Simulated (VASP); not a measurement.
**Ba2CaTeO6: the relaxed cell at several levels**

Which functional gives the lattice of Ba2CaTeO6 as experiment finds it, and is a dearer one worth its cost? The levels: LDA, PBEsol, r2SCAN, r2SCAN + rVV10, optB88-vdW, r2SCAN + D4 and BLYP + D3(BJ). LASPH is on for some levels and off for others; the table marks which. The start is a computed cell from the Materials Project.

Program: VASP 6.6.1. Level of theory: LDA; plane waves and PAW (Ba_sv, Ca_sv, Te, O), in the first sound run; inputs show where later runs differ. Results are calculated unless marked as measured.

**Measured values to reproduce.**

For Ba2CaTeO6, cubic double perovskite (elpasolite type) (by-product crystal from melt in porcelain crucible, 293 K), “Crystal structures of the triple perovskites Ba2K2Te2O9 and Ba2KNaTe2O9, and redetermination of the double perovskite Ba2CaTeO6” (2018, pmc:6038633) gives, by single-crystal X-ray diffraction: lattice constant a 8.3536 ± 0.0014 Å.

This is a report of a sequence of runs, with most program output left out.

## 1. Set-up

Before any relaxation, the start is as follows. It takes space group Fm-3m (No. 225, cubic). The conventional cell has a = 8.509 Å, b = 8.509 Å, c = 8.509 Å, α = 90.00°, β = 90.00°, γ = 90.00°. Ba has 12 O at 3.01 Å nearest. Ca has 6 O at 2.30 Å nearest. Nearest to Te lie 6 O at 1.96 Å. Nearest to O lie 1 Te at 1.96 Å and 1 Ca at 2.30 Å and 4 Ba at 3.01 Å. Farther neighbours and most contacts between anions are not listed.

## 2. Relaxation with LDA

Properties are meant for the cell that this level of theory prefers, so cell and atoms are relaxed first (ISIF = 3) until forces and stress are small; EDIFFG sets the threshold. LDA, the lowest rung, knows the local density alone.

INCAR

```
SYSTEM = Ba2CaTeO6
PREC = Accurate
ENCUT = 560
EDIFF = 1E-06
NELM = 100
ISMEAR = -1
SIGMA = 0.05
LREAL = .FALSE.
ALGO = Normal
GGA = CA
NBANDS = 46
LORBIT = 11
LWAVE = .FALSE.
LCHARG = .FALSE.
KPAR = 8
IBRION = 2
NSW = 60
ISIF = 3
EDIFFG = -0.01
```

POSCAR

```
Ba2CaTeO6
1.0
    0.0000000000      4.2543230000      4.2543230000
    4.2543230000      0.0000000000      4.2543230000
    4.2543230000      4.2543230000      0.0000000000
Ba Ca Te O
2 1 1 6
Direct
    0.7500000000      0.7500000000      0.7500000000
    0.2500000000      0.2500000000      0.2500000000
    0.0000000000      0.0000000000      0.0000000000
    0.5000000000      0.5000000000      0.5000000000
    0.7299290000      0.2700710000      0.7299290000
    0.7299290000      0.2700710000      0.2700710000
    0.7299290000      0.7299290000      0.2700710000
    0.2700710000      0.2700710000      0.7299290000
    0.2700710000      0.7299290000      0.7299290000
    0.2700710000      0.7299290000      0.2700710000
```

KPOINTS

```
Automatic mesh
0
Gamma
5 5 5
0 0 0
```

The projector-augmented-wave data sets are Ba_sv, Ca_sv, Te and O (PBE family, release 64).

Command:

```sh
mpirun -np 8 vasp_std
```

The job ended after 72 s (8 MPI ranks of Intel Xeon 6975P-C (Granite Rapids), shared host; peak memory 2.7 GiB; 9.5 min of CPU time).

The gap is read on the k-mesh alone, so it is an upper bound where the band edges lie off the mesh. Harder data sets than Ba_sv exist (the GW ones), and pressures, volumes and forces can shift noticeably with them. The PAW data sets were made with PBE, though LDA sets exist; this is a small mismatch. The run keeps the 48 symmetry operations of its start, so it cannot find a distortion of lower symmetry.

Relaxation path:

| step | energy less that of the first step (eV) | largest force (eV/Å) | pressure (GPa) | volume (Å³) |
| --- | --- | --- | --- | --- |
| 1 | 0.0000 | 0.1356 | -7.68 | 154.00 |
| 2 | -0.0462 | 1.2346 | 8.03 | 138.12 |
| 3 | -0.2255 | 0.5257 | -0.28 | 145.24 |
| 4 | -0.2546 | 0.1123 | 0.07 | 143.44 |
| 5 | -0.2560 | 0.0005 | -0.01 | 143.76 |

| conventional cell, symmetrised | before | after | change |
| --- | --- | --- | --- |
| a (Å) | 8.509 | 8.316 | -2.3 % |
| b (Å) | 8.509 | 8.316 | -2.3 % |
| c (Å) | 8.509 | 8.316 | -2.3 % |
| volume (Å³/atom) | 15.40 | 14.38 | -6.6 % |

The atoms that moved most (Å, as changes of fractional coordinates times the final cell):

| atom | dx | dy | dz | length |
| --- | --- | --- | --- | --- |
| O6 | -0.015 | 0.000 | 0.000 | 0.015 |
| O8 | 0.000 | 0.000 | -0.015 | 0.015 |
| O10 | 0.000 | -0.015 | 0.000 | 0.015 |
| O5 | 0.000 | 0.015 | 0.000 | 0.015 |
| O7 | 0.000 | 0.000 | 0.015 | 0.015 |
| O9 | 0.015 | 0.000 | 0.000 | 0.015 |

Final coordinates:

```xyz
10
Lattice="0.0000 4.1579 4.1579 4.1579 0.0000 4.1579 4.1579 4.1579 0.0000" Properties=species:S:1:pos:R:3 pbc="T T T"
Ba    6.2368    6.2368    6.2368
Ba    2.0789    2.0789    2.0789
Ca    0.0000    0.0000    0.0000
Te    4.1579    4.1579    4.1579
O     4.1579    6.0850    4.1579
O     2.2308    4.1579    4.1579
O     4.1579    4.1579    6.0850
O     4.1579    4.1579    2.2308
O     6.0850    4.1579    4.1579
O     4.1579    2.2308    4.1579
```

Numbers from this step:

| Quantity | Value |
| --- | --- |
| electrons | 72 |
| bands | 46 |
| irreducible k-points | 10 |
| symmetry operations | 48 |
| free energy (TOTEN) | -70.2088 eV |
| Fermi energy | 4.297 eV |
| pressure | -0.01485 GPa |
| metallic | no |
| valence top at k | 0, 0, 0 |
| conduction bottom at k | 0, 0, 0 |
| least direct gap at k | 0, 0, 0 |
| SCF cycles over all ionic steps | 50 |
| gap on the k-mesh | 3.488 eV |
| least direct gap on the k-mesh | 3.488 eV |

It ends with forces under 0.001 eV/Å and a pressure of -0.01 GPa. The conventional cell has a = 8.316 Å.

## 3. Relaxation with PBEsol

This step: PBEsol; plane waves and PAW (Ba_sv, Ca_sv, Te, O) (VASP 6.6.1).

PBEsol restores the gradient expansion of exchange and is tuned for the cells of solids.

INCAR, as its differences from that of step 2:

```diff
@@ -9,3 +9,3 @@
 ALGO = Normal
-GGA = CA
+GGA = PS
 NBANDS = 46
```

POSCAR is that of step 2.

KPOINTS is that of step 2.

Command:

```sh
mpirun -np 8 vasp_std
```

Wall time 74 s (8 MPI ranks); peak memory 3.3 GiB; 9.7 min of CPU time.

The PAW data sets were made with PBE, which is usual practice but a small mismatch for other functionals.

Relaxation path:

| step | energy less that of the first step (eV) | largest force (eV/Å) | pressure (GPa) | volume (Å³) |
| --- | --- | --- | --- | --- |
| 1 | 0.0000 | 0.0938 | -4.39 | 154.00 |
| 2 | -0.0239 | 0.6465 | 3.82 | 144.79 |
| 3 | -0.0743 | 0.2917 | -0.15 | 148.83 |
| 4 | -0.0842 | 0.0395 | 0.03 | 147.78 |
| 5 | -0.0844 | 0.0004 | 0.01 | 147.91 |

| conventional cell, symmetrised | before | after | change |
| --- | --- | --- | --- |
| a (Å) | 8.509 | 8.395 | -1.3 % |
| b (Å) | 8.509 | 8.395 | -1.3 % |
| c (Å) | 8.509 | 8.395 | -1.3 % |
| volume (Å³/atom) | 15.40 | 14.79 | -4.0 % |

Final coordinates:

```
Ba Ca Te O
1.0
     0.00000    4.19746    4.19746
     4.19746    0.00000    4.19746
     4.19746    4.19746    0.00000
Ba Ca Te O
2 1 1 6
Cartesian
  6.2962 6.2962 6.2962
  2.0987 2.0987 2.0987
  0.0000 0.0000 0.0000
  4.1975 4.1975 4.1975
  4.1975 6.1362 4.1975
  2.2588 4.1975 4.1975
  4.1975 4.1975 6.1362
  4.1975 4.1975 2.2588
  6.1362 4.1975 4.1975
  4.1975 2.2588 4.1975
```

Numbers from this step:

* free energy (TOTEN): -65.7677 eV
* Fermi energy: 4.255 eV
* pressure: 0.007913 GPa
* SCF cycles over all ionic steps: 48
* gap on the k-mesh: 3.262 eV
* least direct gap on the k-mesh: 3.262 eV

It ends at 14.79 Å³/atom, -4.0 % from the start, with 0.01 GPa left. The conventional cell has a = 8.395 Å.

## 4. Relaxation with r2SCAN

This step: r2SCAN; plane waves and PAW (Ba_sv, Ca_sv, Te, O) (VASP 6.6.1).

r2SCAN adds the kinetic-energy density, costs more than a GGA and is run with LASPH.

INCAR, as its differences from that of step 3:

```diff
@@ -9,3 +9,4 @@
 ALGO = Normal
-GGA = PS
+METAGGA = R2SCAN
+LASPH = .TRUE.
 NBANDS = 46
```

POSCAR is that of step 3.

KPOINTS is that of step 3.

Command:

```sh
mpirun -np 8 vasp_std
```

Elapsed: 3.5 min, on 8 MPI ranks; peak memory 3.5 GiB; 28 min of CPU time.

Relaxation path:

| step | energy less that of the first step (eV) | largest force (eV/Å) | pressure (GPa) | volume (Å³) |
| --- | --- | --- | --- | --- |
| 1 | 0.0000 | 0.5191 | -3.98 | 154.00 |
| 2 | 0.0351 | 0.8628 | 5.20 | 145.63 |
| 3 | -0.0684 | 0.0465 | -0.18 | 150.11 |
| 4 | -0.0684 | 0.0590 | -0.09 | 150.03 |
| 5 | -0.0689 | 0.0072 | 0.04 | 149.73 |

| conventional cell, symmetrised | before | after | change |
| --- | --- | --- | --- |
| a (Å) | 8.509 | 8.429 | -0.9 % |
| b (Å) | 8.509 | 8.429 | -0.9 % |
| c (Å) | 8.509 | 8.429 | -0.9 % |
| volume (Å³/atom) | 15.40 | 14.97 | -2.8 % |

The relaxed structure:

```cif
data_structure
_symmetry_space_group_name_H-M 'P 1'
_symmetry_Int_Tables_number 1
_cell_length_a 5.9604
_cell_length_b 5.9604
_cell_length_c 5.9604
_cell_angle_alpha 60.000
_cell_angle_beta 60.000
_cell_angle_gamma 60.000
_cell_volume 149.73
loop_
_atom_site_label
_atom_site_type_symbol
_atom_site_fract_x
_atom_site_fract_y
_atom_site_fract_z
_atom_site_occupancy
Ba1 Ba 0.75000 0.75000 0.75000 1
Ba2 Ba 0.25000 0.25000 0.25000 1
Ca3 Ca 0.00000 0.00000 0.00000 1
Te4 Te 0.50000 0.50000 0.50000 1
O5 O 0.72883 0.27117 0.72883 1
O6 O 0.72883 0.27117 0.27117 1
O7 O 0.72883 0.72883 0.27117 1
O8 O 0.27117 0.27117 0.72883 1
O9 O 0.27117 0.72883 0.72883 1
O10 O 0.27117 0.72883 0.27117 1
```

It ends at 14.97 Å³/atom, -2.8 % from the start, with 0.04 GPa left. The conventional cell has a = 8.429 Å.

## 5. Relaxation with r2SCAN + rVV10

This step: r2SCAN with rVV10; plane waves and PAW (Ba_sv, Ca_sv, Te, O) (VASP 6.6.1).

LUSE_VDW switches on a nonlocal correlation term for dispersion.

INCAR, as its differences from that of step 4:

```diff
@@ -10,2 +10,6 @@
 METAGGA = R2SCAN
+LUSE_VDW = .TRUE.
+IVDW_NL = 2
+BPARAM = 11.95
+CPARAM = 0.0093
 LASPH = .TRUE.
```

POSCAR is that of step 4.

KPOINTS is that of step 4.

Command:

```sh
mpirun -np 8 vasp_std
```

Run time: 14 min. Hardware: 8 MPI ranks; peak memory 6.4 GiB.

Relaxation path:

| step | energy less that of the first step (eV) | largest force (eV/Å) | pressure (GPa) | volume (Å³) |
| --- | --- | --- | --- | --- |
| 1 | 0.0000 | 0.4863 | -5.04 | 154.00 |
| 2 | 0.0450 | 1.0281 | 6.40 | 143.46 |
| 3 | -0.0979 | 0.1301 | -0.33 | 149.03 |
| 4 | -0.0979 | 0.1440 | -0.23 | 148.94 |
| 5 | -0.1007 | 0.0000 | 0.06 | 148.25 |

| conventional cell, symmetrised | before | after | change |
| --- | --- | --- | --- |
| a (Å) | 8.509 | 8.401 | -1.3 % |
| b (Å) | 8.509 | 8.401 | -1.3 % |
| c (Å) | 8.509 | 8.401 | -1.3 % |
| volume (Å³/atom) | 15.40 | 14.83 | -3.7 % |

Final coordinates:

```xyz
10
Lattice="0.0000 4.2007 4.2007 4.2007 0.0000 4.2007 4.2007 4.2007 0.0000" Properties=species:S:1:pos:R:3 pbc="T T T"
Ba    6.3011    6.3011    6.3011
Ba    2.1004    2.1004    2.1004
Ca    0.0000    0.0000    0.0000
Te    4.2007    4.2007    4.2007
O     4.2007    6.1273    4.2007
O     2.2741    4.2007    4.2007
O     4.2007    4.2007    6.1273
O     4.2007    4.2007    2.2741
O     6.1273    4.2007    4.2007
O     4.2007    2.2741    4.2007
```

It ends at 14.83 Å³/atom, -3.7 % from the start, with 0.06 GPa left. The conventional cell has a = 8.401 Å. Against plain r2SCAN, the dispersion term moves a by -0.3 %.

## 6. Relaxation with optB88-vdW

This step: optB88-vdW; plane waves and PAW (Ba_sv, Ca_sv, Te, O) (VASP 6.6.1).

optB88-vdW pairs nonlocal correlation with a B88-type exchange refitted to the binding of molecular dimers.

INCAR, as its differences from that of step 5:

```diff
@@ -9,7 +9,7 @@
 ALGO = Normal
-METAGGA = R2SCAN
+GGA = BO
+AGGAC = 0
 LUSE_VDW = .TRUE.
-IVDW_NL = 2
-BPARAM = 11.95
-CPARAM = 0.0093
+PARAM1 = 0.1833333333
+PARAM2 = 0.22
 LASPH = .TRUE.
```

POSCAR is that of step 5.

KPOINTS is that of step 5.

Command:

```sh
mpirun -np 8 vasp_std
```

Run time: 11 min. Hardware: 8 MPI ranks; peak memory 7.2 GiB; 84 min of CPU time.

It ends at 15.17 Å³/atom, -1.5 % from the start, with 0.00 GPa left. The conventional cell has a = 8.467 Å.

## 7. Relaxation with r2SCAN + D4

This step: r2SCAN with D4; plane waves and PAW (Ba_sv, Ca_sv, Te, O) (VASP 6.6.1).

A dispersion term adds the long-range attraction that semilocal functionals lack. D4 lets the coefficients depend on atomic charges too.

INCAR, as its differences from that of step 6:

```diff
@@ -9,7 +9,8 @@
 ALGO = Normal
-GGA = BO
-AGGAC = 0
-LUSE_VDW = .TRUE.
-PARAM1 = 0.1833333333
-PARAM2 = 0.22
+METAGGA = R2SCAN
+IVDW = 13
+VDW_S6 = 1
+VDW_S8 = 0.6018749
+VDW_A1 = 0.51559235
+VDW_A2 = 5.77342911
 LASPH = .TRUE.
```

POSCAR is that of step 6.

KPOINTS is that of step 6.

Command:

```sh
mpirun -np 8 vasp_std
```

Elapsed: 3.6 min, on 8 MPI ranks; peak memory 3.4 GiB; 29 min of CPU time.

It ends at 14.86 Å³/atom, -3.5 % from the start, with 0.06 GPa left. The conventional cell has a = 8.408 Å. Against plain r2SCAN, the dispersion term moves a by -0.3 %.

## 8. Relaxation with BLYP + D3(BJ)

This step: BLYP with D3(BJ); plane waves and PAW (Ba_sv, Ca_sv, Te, O) (VASP 6.6.1).

BLYP comes from molecular chemistry and underbinds dense solids. D3 with Becke-Johnson damping keeps a finite attraction at short range.

INCAR, as its differences from that of step 7:

```diff
@@ -9,9 +9,12 @@
 ALGO = Normal
-METAGGA = R2SCAN
-IVDW = 13
+GGA = B5
+ALDAX = 1
+AGGAX = 1
+AGGAC = 1
+ALDAC = 0
+IVDW = 12
 VDW_S6 = 1
-VDW_S8 = 0.6018749
-VDW_A1 = 0.51559235
-VDW_A2 = 5.77342911
-LASPH = .TRUE.
+VDW_S8 = 2.6996
+VDW_A1 = 0.4298
+VDW_A2 = 4.2359
 NBANDS = 46
```

POSCAR is that of step 7.

KPOINTS is that of step 7.

Command:

```sh
mpirun -np 8 vasp_std
```

Run time: 2.1 min. Hardware: 8 MPI ranks; peak memory 3.3 GiB.

It ends at 15.17 Å³/atom, -1.5 % from the start, with 0.00 GPa left. The conventional cell has a = 8.465 Å.

## 9. The cells as a table

This step: relaxed cells at several levels; plane waves and PAW (VASP 6.6.1).

Derived from the runs above.

Lengths are those of the conventional cell; cost is the wall time of each run, as given at its step, times its ranks, without the set-up around it; LASPH differs between rows, which moves results and costs too. Results by level, by row:

| level | volume (Å³/atom) | change from the start (%) | a (Å) | cost (core minutes) | LASPH |
| --- | --- | --- | --- | --- | --- |
| LDA | 14.38 | -6.6 | 8.316 | 9.6 | off |
| PBEsol | 14.79 | -4 | 8.395 | 9.87 | off |
| r2SCAN | 14.97 | -2.8 | 8.429 | 28.3 | on |
| r2SCAN + rVV10 | 14.83 | -3.7 | 8.401 | 116 | on |
| optB88-vdW | 15.17 | -1.5 | 8.467 | 84.7 | on |
| r2SCAN + D4 | 14.86 | -3.5 | 8.408 | 28.9 | on |
| BLYP + D3(BJ) | 15.17 | -1.5 | 8.465 | 16.8 | off |

## 10. What came out

```json
{
 "volume, LDA": "14.38 Å³/atom",
 "volume, PBEsol": "14.79 Å³/atom",
 "volume, r2SCAN": "14.97 Å³/atom",
 "volume, r2SCAN + rVV10": "14.83 Å³/atom",
 "volume, optB88-vdW": "15.17 Å³/atom",
 "volume, r2SCAN + D4": "14.86 Å³/atom",
 "volume, BLYP + D3(BJ)": "15.17 Å³/atom"
}
```

In words: For Ba2CaTeO6 the levels give volumes between 14.38 Å³/atom (LDA) and 15.17 Å³/atom (optB88-vdW), a spread of 5.6 %, while the cost of the finished runs spans a factor of 12. Within 1 % of experiment on every length: LDA, PBEsol, r2SCAN, r2SCAN + rVV10 and r2SCAN + D4. The nearest, LDA, is among the cheap ones. Thermal and zero-point expansion, often some tenths of a per cent in length, bear on this order: with the measured lengths lowered by an assumed 0.4 % the nearest is still LDA. The costs hold the number of ionic steps as well as the price of the functional. Adding rVV10 to r2SCAN changes the volume by -1.0 % (a by -0.3 %). Adding D4 to r2SCAN changes the volume by -0.8 % (a by -0.3 %). Within 0.02 Å all end in space group Fm-3m; the runs can't lower the symmetry of the start. LASPH is on for some levels and off for others, so differences between them are not the functional's alone. Each is a single relaxation on the plane waves of the start cell, so larger changes of volume carry a basis-set error that was not tested here.

Calculation against experiment:

```
              quantity  measured             LDA          PBEsol          r2SCAN  r2SCAN + rVV10      optB88-vdW     r2SCAN + D4   BLYP + D3(BJ)
lattice constant a (Å)    8.3536  8.316 (-0.5 %)  8.395 (+0.5 %)  8.429 (+0.9 %)  8.401 (+0.6 %)  8.467 (+1.4 %)  8.408 (+0.7 %)  8.465 (+1.3 %)
```

Measured values from pmc:6038633 (2018).

How well it matches: For the lattice constant a, of the levels listed nearest comes LDA (-0.5 %, good agreement) and farthest optB88-vdW (+1.4 %, fair agreement). The grades are ours: good and fair within 0.7 and 1.5 % for the lattice constant a. Zero-point motion and thermal expansion (measured at up to 293 K) are not in the computed lattice constants.

[Lines on the potential files, build, host, timing and source positions are cut from VASP's logs without a mark.]

[Logs are printed without paths, hosts, clocks, repeated set-up lines and the standing remarks that a program may print on its own settings, such as how far it seeks lower states.]

[Hosts, paths, dates, database ids (printed as entryN), source tags and the programs' standing remarks are cut or masked in the printed files.]

[A measured line is paired with the nearest computed mode of its activity, which favours agreement.]

[In band tables of VASP the shares of atoms and orbitals are scaled to a sum of 1 inside the atoms' spheres.]
